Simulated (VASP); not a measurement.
# CaI2 (P4/mmm) in VASP: a series of runs

Runs on CaI2. Level: PBE+D3(BJ). Tasks: single point, relaxation of cell and atoms.

All numbers are computed with VASP 6.6.1; they aren't measurements. Logs are shortened: lines on timing, memory, paths and dates and some standing lists are left out, and cuts for length are marked.

### 1 The cell of the first run

Symmetry: P4/mmm, No. 123, tetragonal system. Conventional cell: a = 3.899 Å, b = 3.899 Å, c = 7.884 Å, α = 90.00°, β = 90.00°, γ = 90.00°. Ca (site symmetry 4/mmm) has 8 I at 3.32 Å and 4 Ca at 3.90 Å within 4.4 Å. I (site symmetry 4mm) has 4 Ca at 3.32 Å and 6 I at 3.71 to 4.17 Å within 4.4 Å.

### 2 Single point, PBE+D3(BJ)

File INCAR:

```
PREC = Accurate
ENCUT = 520
EDIFF = 1E-6
ISMEAR = 0
SIGMA = 0.02
LREAL = False
LASPH = True
NELM = 100
ALGO = Normal
ISIF = 2
LWAVE = False
LCHARG = False
GGA = PE
IVDW = 12
NBANDS = 19
```

File KPOINTS:

```
regular mesh
0
Gamma
  8 8 4
```

File POSCAR:

```
CaI2
1.0
    3.8988757768      0.0000000000      0.0000000000
    0.0000000000      3.8988757768      0.0000000000
    0.0000000000      0.0000000000      7.8839401571
Ca I
1 2
Direct
    0.0000000000      0.0000000000      0.0000000000
    0.5000000000      0.5000000000      0.2353441374
    0.5000000000      0.5000000000      0.7646558626
```

Potentials or basis: VASP PAW PBE potentials, release 64 (Ca_sv, I).

Launch:

```bash
cat potpaw_PBE.64/Ca_sv/POTCAR potpaw_PBE.64/I/POTCAR > POTCAR
mpirun -np 1 vasp_std > vasp.out
```

OUTCAR:

```text
PREC = Accurate
   ENCUT = 520
   EDIFF = 1E-6
   ISMEAR = 0
   LREAL = False
   LASPH = True
   NELM = 100
   ISIF = 2
   GGA = PE
   IVDW = 12
 IVDW          = 12

 ion  position               nearest neighbor table
   1  0.000  0.000  0.000-   2 3.32   3 3.32   2 3.32   3 3.32   2 3.32   3 3.32   2 3.32   3 3.32

   2  0.500  0.500  0.235-   1 3.32   1 3.32   1 3.32   1 3.32
   3  0.500  0.500  0.765-   1 3.32   1 3.32   1 3.32   1 3.32

  LATTYP: Found a simple tetragonal cell.
 ALAT       =     3.8988757768
 C/A-ratio  =     2.0221060143

  Lattice vectors:

 A1 = (   3.8988757768,   0.0000000000,   0.0000000000)
 A2 = (   0.0000000000,   3.8988757768,   0.0000000000)
 A3 = (   0.0000000000,   0.0000000000,   7.8839401571)

Analysis of symmetry for initial positions (statically):
=====================================================================
 Subroutine PRICEL returns:
 Original cell was already a primitive cell.

 Routine SETGRP: Setting up the symmetry group for a
 simple tetragonal supercell.

 Subroutine GETGRP returns: Found 16 space group operations
 (whereof 16 operations were pure point group operations)
 out of a pool of 16 trial point group operations.

The static configuration has the point symmetry D_4h.

Analysis of symmetry for dynamics (positions and initial velocities):
=====================================================================
 Subroutine PRICEL returns:
 Original cell was already a primitive cell.

 Routine SETGRP: Setting up the symmetry group for a
 simple tetragonal supercell.

 Subroutine GETGRP returns: Found 16 space group operations
 (whereof 16 operations were pure point group operations)
 out of a pool of 16 trial point group operations.

The dynamic configuration has the point symmetry D_4h.

 Subroutine INISYM returns: Found 16 space group operations
 (whereof 16 operations are pure point group operations),
 and found     1 'primitive' translations

----------------------------------------------------------------------------------------

                                     Primitive cell

  volume of cell :     119.8456

  direct lattice vectors                    reciprocal lattice vectors
     3.898875777  0.000000000  0.000000000     0.256484191  0.000000000  0.000000000
     0.000000000  3.898875777  0.000000000     0.000000000  0.256484191  0.000000000
     0.000000000  0.000000000  7.883940157     0.000000000  0.000000000  0.126840131

  length of vectors
     3.898875777  3.898875777  7.883940157     0.256484191  0.256484191  0.126840131
[... 83 lines left out ...]
   EDIFF  = 0.1E-05   stopping-criterion for ELM
   LREAL  =      F    real-space projection
   EDIFFG = 0.1E-04   stopping-criterion for IOM
   NSW    =      0    number of steps for IOM
   IBRION =     -1    ionic relax: 0-MD 1-quasi-New 2-CG
   NFREE  =      0    steps in history (QN), initial steepest desc. (CG)
   ISIF   =      2    stress and relaxation
   ISYM   =      2    0-nonsym 1-usesym 2-fastsym
   POTIM  = 0.5000    time-step for ionic-motion
   TEBEG  =    0.0;   TEEND  =   0.0 temperature during run
   PSTRESS=    0.0 pullay stress
   NELECT =      24.0000    total number of electrons
   NUPDOWN=      -1.0000    fix difference up-down
   EMIN   =  10.00;   EMAX   =-10.00  energy-range for DOS
   EFERMI =   0.00;   METHOD = LEGACY
   ISMEAR =     0;   SIGMA  =   0.02  broadening in eV -4-tet -1-fermi 0-gaus
   EFERMI_NEDOS =   21; number of points for ismear=-14 and -15
   IALGO  =     38    algorithm
   IMIX   =      4    mixing-type and parameters
     AMIX     =   0.40;   BMIX     =  1.00
     AMIX_MAG =   1.60;   BMIX_MAG =  1.00
  volume/ion in A,a.u.               =      39.95       269.59
  Fermi-wavevector in a.u.,A,eV,Ry     =   0.957792  1.809964 12.481516  0.917366
  Thomas-Fermi vector in A             =   2.086842
   LORBIT       =      0    0 simple, 1 ext, 2 COOP (PROOUT), +10 PAW based schemes
   GGA     = PE    functional components
   LHFCALC =     F    Hartree Fock is set to
   AEXX    =    0.0000 exact exchange contribution
   IVDW    =    12    specifies the selected vdW correction
   LEPSILON=     F    determine dielectric tensor
   LRPA    =     F    only Hartree local field effects (RPA)
 non-spin polarized calculation
 Gauss-broadening in eV      SIGMA  =   0.02
  energy-cutoff  :      520.00
  volume of cell :      119.85
 maximum number of plane-waves:      3260
 NGX is ok and might be reduce to    30
   NGX = 15   NGY = 15   NGZ = 29

 number of electron      24.0000001 magnetization

 Free energy of the ion-electron system (eV)
  ---------------------------------------------------
  ext. energy  EPLUGINS =         0.00000000
  ---------------------------------------------------
  free energy    TOTEN  =        -9.21403705 eV

  energy without entropy =       -9.21403705  energy(sigma->0) =       -9.21403705

 E-fermi :   2.5879     XC(G=0):  -7.8208

 val. band max:        2.3644477420   @ k =   0.5000   0.5000   0.0000
 cond. band min:       4.2641638798   @ k =   0.0000   0.0000   0.0000
 fundamental gap:      1.8997161378
 Fermi energy:         2.5879424045

 k-point     1 :       0.0000    0.0000    0.0000
  band No.  band energies     occupation
      1     -38.6608      2.00000
      2     -19.6523      2.00000
      3     -19.6201      2.00000
      4     -19.6201      2.00000
      5     -10.0216      2.00000
      6      -9.5198      2.00000
[... 505 lines left out ...]
      6      -9.1957      2.00000
[... 11 lines left out ...]
     18       7.8313      0.00000
     19       8.5234      0.00000

 [... further k-points ...]

------------------------ aborting loop because EDIFF is reached ----------------------------------------

 Edisp (eV)   -0.86922

 E8    (eV) :    -0.4012

  FORCE on cell =-STRESS in cart. coord.  units (eV):
  Direction    XX          YY          ZZ          XY          YZ          ZX
  --------------------------------------------------------------------------------------
  -------------------------------------------------------------------------------------
  Total       0.03491     0.03491     0.04012     0.00000    -0.00000    -0.00000
  in kB       0.46672     0.46672     0.53639     0.00000    -0.00000    -0.00000
  external pressure =        0.49 kB  Pullay stress =        0.00 kB

 VOLUME and BASIS-vectors are now :
 -----------------------------------------------------------------------------
  energy-cutoff  :      520.00
  volume of cell :      119.85
      direct lattice vectors                 reciprocal lattice vectors
     3.898875777  0.000000000  0.000000000     0.256484191  0.000000000  0.000000000
     0.000000000  3.898875777  0.000000000     0.000000000  0.256484191  0.000000000
     0.000000000  0.000000000  7.883940157     0.000000000  0.000000000  0.126840131

 POSITION                                       TOTAL-FORCE (eV/Angst)
 -----------------------------------------------------------------------------------
      0.00000      0.00000      0.00000        -0.000000     -0.000000      0.000000
      1.94944      1.94944      1.85544        -0.000000      0.000000      0.014388
      1.94944      1.94944      6.02850         0.000000     -0.000000     -0.014388
 -----------------------------------------------------------------------------------
    total drift:                                0.000000      0.000000     -0.000000

  FREE ENERGIE OF THE ION-ELECTRON SYSTEM (eV)
  ---------------------------------------------------
  free  energy   TOTEN  =       -10.0832547525 eV

  energy  without entropy=      -10.0832547525  energy(sigma->0) =      -10.08325475
```

OSZICAR:

```text
N       E                     dE             d eps       ncg     rms          rms(c)
DAV:   1     0.162573725678E+03    0.16257E+03   -0.10227E+04  1710   0.107E+03
DAV:   2     0.826092262944E+00   -0.16175E+03   -0.15770E+03  2184   0.236E+02
DAV:   3    -0.863439753709E+01   -0.94605E+01   -0.94029E+01  2221   0.542E+01
DAV:   4    -0.926469490803E+01   -0.63030E+00   -0.62799E+00  3129   0.115E+01
DAV:   5    -0.926856627094E+01   -0.38714E-02   -0.38709E-02  2283   0.108E+00    0.559E+00
DAV:   6    -0.921353150765E+01    0.55035E-01   -0.10470E-01  2086   0.175E+00    0.325E+00
DAV:   7    -0.921016882011E+01    0.33627E-02   -0.14598E-01  2069   0.220E+00    0.552E-01
DAV:   8    -0.921332632769E+01   -0.31575E-02   -0.10759E-02  2221   0.574E-01    0.238E-01
DAV:   9    -0.921375369581E+01   -0.42737E-03   -0.63233E-04  2312   0.131E-01    0.766E-02
DAV:  10    -0.921400047112E+01   -0.24678E-03   -0.34795E-04  2043   0.971E-02    0.266E-02
DAV:  11    -0.921401751300E+01   -0.17042E-04   -0.26487E-05  2284   0.280E-02    0.143E-02
DAV:  12    -0.921403831655E+01   -0.20804E-04   -0.32527E-05  1829   0.346E-02    0.335E-02
DAV:  13    -0.921403706833E+01    0.12482E-05   -0.20289E-06  2106   0.936E-03    0.417E-03
DAV:  14    -0.921403704742E+01    0.20911E-07   -0.16928E-07  1207   0.267E-03
   1 F= -.10083255E+02 E0= -.10083255E+02  d E =-.258130E-58
```

stdout:

```text
POSCAR found type information on POSCAR CaI
 POSCAR found :  2 types and       3 ions
 scaLAPACK will be used
 LDA part: xc-table for (Slater+PW92), standard interpolation
 POSCAR, INCAR and KPOINTS ok, starting setup
 FFT: planning ... GRIDC
 FFT: planning ... GRID_SOFT
 FFT: planning ... GRID
 WAVECAR not read
 entering main loop
```

Wall time 69 s (1 thread of Intel Xeon 6975P-C (Granite Rapids), shared host); peak memory 0.28 GiB.

Results:

```yaml
Free_energy: -10.0833 eV
Pressure: 0.0 GPa
Largest_force: 0.014 eV/Å
Band_gap_on_the_k_mesh: 1.90 eV (least direct gap 2.26 eV)
Dispersion_energy_per_atom: -0.290 eV
```

Forces in eV/Å, atoms in the order of the input:
```
Ca   0.000  0.000  0.000
I    0.000  0.000  0.014
I    0.000  0.000 -0.014
```

Caveat: spin-orbit coupling is left out, which moves the levels of the heavy elements. A k mesh can miss the band edges.

(Part 1 of 2 ends here.)
